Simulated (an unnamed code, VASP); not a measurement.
# PbI2 in two plane-wave programs, part 2 of 2

Wanted: the spread between two codes on one cell, functional and k mesh. The cell is taken from a series of runs on this material, whose earlier steps may have relaxed, scaled, displaced or heated it; both programs get it as it stands.

VASP 6.6.1 and the unnamed code.

So far: Set-up; the unnamed code: dielectric response, PBEsol; VASP: dielectric response, PBEsol.

## 3. VASP: dielectric response, PBEsol (continued)

Level of this step: VASP Kohn-Sham DFT of a periodic cell, PBEsol, VASP PAW PBE potentials, recommended; plane waves and PAW (Pb_d, I) (VASP).

Numbers of over 12 decimals in the logs are rounded to 6 here.

OUTCAR, selected parts (step 3):

```text
 ion  position               nearest neighbor table
   1  0.000  0.000  0.000-   2 3.22   3 3.22   2 3.22   3 3.22   2 3.22   3 3.22
   2  0.667  0.333  0.737-   1 3.22   1 3.22   1 3.22
   3  0.333  0.667  0.263-   1 3.22   1 3.22   1 3.22

----------------------------------------------------------------------------------------

  volume of cell :     126.3634

  direct lattice vectors                    reciprocal lattice vectors
     4.546847564  0.000000000  0.000000000     0.219932599  0.126978145  0.000000000
    -2.273423782  3.937685497  0.000000000     0.000000000  0.253956290  0.000000000
     0.000000000  0.000000000  7.057807017     0.000000000  0.000000000  0.141687070

 Following reciprocal coordinates:
            Coordinates               Weight
  0.000000  0.000000  0.000000      1.000000
  0.166667 -0.000000  0.000000      6.000000
  0.333333 -0.000000  0.000000      6.000000
  0.500000 -0.000000  0.000000      3.000000
  0.166667  0.166667  0.000000      6.000000
  0.333333  0.166667  0.000000     12.000000
  0.333333  0.333333  0.000000      2.000000
  0.000000  0.000000  0.333333      2.000000
  0.166667 -0.000000  0.333333      6.000000
  0.000000  0.166667  0.333333      6.000000
  0.333333 -0.000000  0.333333      6.000000
  0.000000  0.333333  0.333333      6.000000
  0.500000 -0.000000  0.333333      6.000000
  0.166667  0.166667  0.333333     12.000000
  0.333333  0.166667  0.333333     12.000000
 -0.166667  0.500000  0.333333     12.000000
  0.333333  0.333333  0.333333      4.000000
   k-points           NKPTS =     17   k-points in BZ     NKDIM =     17   number of bands    NBANDS=     18
   number of dos      NEDOS =    301   number of ions     NIONS =      3
   total plane-waves  NPLWV =  69984
   dimension x,y,z NGX =    36 NGY =   36 NGZ =   54
   dimension x,y,z NGXF=    72 NGYF=   72 NGZF=  108
   ions per type =               1   2
   NGX,Y,Z   is equivalent  to a cutoff of  13.16, 13.16, 12.72 a.u.
[...]
6      -9.2507      2.00000
      7      -8.9562      2.00000
      8      -4.7955      2.00000
      9      -0.2710      2.00000
     10       0.6283      2.00000
     11       0.7374      2.00000
     12       1.1449      2.00000
     13       1.4880      2.00000
     14       1.6285      2.00000
     15       5.7370      0.00000
     16       6.4232      0.00000
     17       6.7728      0.00000
     18       8.4015      0.00000

  FORCE on cell =-STRESS in cart. coord.  units (eV):
  Direction    XX          YY          ZZ          XY          YZ          ZX
  --------------------------------------------------------------------------------------
  augment    48.29323    48.29326    48.46310     0.00002    -0.00000     0.00000
  -------------------------------------------------------------------------------------
  Total       -0.0298568     -0.0298568     -0.0078747      0.0000000     -0.0000000      0.0000000
  in kB       -0.3785578     -0.3785578     -0.0998445      0.0000000     -0.0000000      0.0000000
  external PRESSURE =      -0.2856534 kB  Pullay stress =       0.0000000 kB

 VOLUME and BASIS-vectors are now :
 -----------------------------------------------------------------------------
  energy-cutoff  :      520.00
  volume of cell :      126.36
      direct lattice vectors                 reciprocal lattice vectors
     4.546847564  0.000000000  0.000000000     0.219932599  0.126978145  0.000000000
    -2.273423782  3.937685497  0.000000000     0.000000000  0.253956290  0.000000000
     0.000000000  0.000000000  7.057807017     0.000000000  0.000000000  0.141687070

 POSITION                                       TOTAL-FORCE (eV/Angst)
 -----------------------------------------------------------------------------------
      0.00000      0.00000      0.00000        -0.000000      0.000000      0.000000
      2.27342      1.31256      5.19831         0.000000      0.000000      0.000524
     -0.00000      2.62512      1.85950        -0.000000     -0.000000     -0.000524
 -----------------------------------------------------------------------------------
    total drift:                                0.000000      0.000000      0.000000

 HEAD OF MICROSCOPIC STATIC DIELECTRIC TENSOR (INDEPENDENT PARTICLE, excluding Hartree and local field effects)
 ------------------------------------------------------
           7.456883    -0.000000     0.000000
          -0.000000     7.456883    -0.000000
          -0.000000    -0.000000     7.017377
 ------------------------------------------------------

 Free energy of the ion-electron system (eV)
  ---------------------------------------------------
  PAW double counting   =         0.39722146       -0.39385017
  entropy T*S    EENTRO =         0.00000000
  ---------------------------------------------------
  free energy    TOTEN  =        -2.23614337 eV

  energy without entropy =       -2.23614337

------------------------ aborting loop because EDIFF is reached ----------------------------------------

--------------------------------------- Ionic step        2  -------------------------------------------

--------------------------------------- Ionic step        3  -------------------------------------------

 Free energy of the ion-electron system (eV)
  ---------------------------------------------------
  PAW double counting   =         0.18780339       -0.18591834
  entropy T*S    EENTRO =         0.00000000
  ---------------------------------------------------
  free energy    TOTEN  =        -1.53411461 eV

  energy without entropy =       -1.53411461

 PIEZOELECTRIC TENSOR FIELD DIRECTION 3  (e Angst)
 -----------------------------------------------------------------------------
     0.00201  0.00000  0.00000           ( -0.00001  0.00000  0.00000)
     0.00000  0.00201  0.00000           (  0.00000 -0.00001  0.00000)
     0.00000  0.00000  0.00074           (  0.00000  0.00000 -0.00000)

 PIEZOELECTRIC TENSOR FIELD DIRECTION 3  (C/m^2)
 -----------------------------------------------------------------------------
     0.00025  0.00000  0.00000
     0.00000  0.00025  0.00000
     0.00000  0.00000  0.00009

 MACROSCOPIC STATIC DIELECTRIC TENSOR (including local field effects in DFT)
 ------------------------------------------------------
           6.860579    -0.000000     0.000000
          -0.000000     6.860579     0.000000
           0.000000    -0.000000     4.981772
 ------------------------------------------------------

 PIEZOELECTRIC TENSOR (including local field effects)  for field in x, y, z        (e  Angst)
          XX          YY          ZZ          XY          YZ          ZX
  --------------------------------------------------------------------------------
  x     0.00000     0.00000     0.00000     0.00000     0.00000     0.00000
  y     0.00000     0.00000     0.00000     0.00000     0.00000     0.00000
  z     0.00000     0.00000     0.00000     0.00000     0.00000     0.00000

 PIEZOELECTRIC TENSOR (including local field effects)  for field in x, y, z        (C/m^2)
          XX          YY          ZZ          XY          YZ          ZX
  --------------------------------------------------------------------------------
  x     0.00000     0.00000     0.00000     0.00000     0.00000     0.00000
  y     0.00000     0.00000     0.00000     0.00000     0.00000     0.00000
  z     0.00000     0.00000     0.00000     0.00000     0.00000     0.00000

 BORN EFFECTIVE CHARGES (including local field effects) (in |e|, cummulative output)
 ---------------------------------------------------------------------------------
 ion    1
    1     4.08763    -0.00000     0.00000
    2    -0.00000     4.08763     0.00000
    3     0.00000     0.00000     1.74803
 ion    2
    1    -2.04381     0.00000     0.00000
    2     0.00000    -2.04381     0.00000
    3    -0.00000    -0.00000    -0.87402
 ion    3
    1    -2.04381     0.00000     0.00000
    2     0.00000    -2.04381     0.00000
    3     0.00000     0.00000    -0.87402
```

Energies printed during the response cycles are not total energies of the cell. The dielectric response converges more slowly with the mesh than energies do, so tensor and charges may still move on a finer one.

## 4. Differences

Known differences besides the potentials themselves: fixed occupations in the unnamed code, narrow Gaussian smearing in VASP; VASP's response is taken on the typed mesh, the unnamed code refines its own for the field response alone; the data sets hold 48 valence electrons in the unnamed code (on its PAW soft_1 files) and 28 in VASP; the cutoff is 420 eV in the unnamed code and 520 eV in VASP; the unnamed code makes its cores anew for this functional, VASP keeps those of its PBE data sets. Total energies have different zeros and are not compared.

The two programs side by side:

```
quantity  unnamed  VASP  difference
   ε∞ xx    6.78  6.86     -1.13 %
   ε∞ yy    6.78  6.86     -1.13 %
   ε∞ zz    4.97  4.98     -0.28 %
```

## 5. What came out

```yaml
difference_in_eps_infinity_xx_dielectric_response_pbesol: -1.1 %
```

In words: The difference in ε∞ xx is -1.1 % (dielectric response, PBEsol), within the 5 % picked in this series as the mark of a large difference. The data sets hold unlike numbers of valence electrons (48 in the unnamed code and 28 in VASP), so part of the differences may come from the potentials. How closely two codes agree says nothing of how well the functional describes the real material.

[Lines on the potential files, build, host, timing and source positions are cut from VASP's logs without a mark.]

[Logs are printed without paths, hosts, clocks, repeated set-up lines and the standing remarks that a program may print on its own settings, such as how far it seeks lower states.]

[Hosts, paths, dates, database ids (printed as entryN), source tags and the programs' standing remarks are cut or masked in the printed files.]

[VASP runs that did not converge can be left out without a line of their own.]
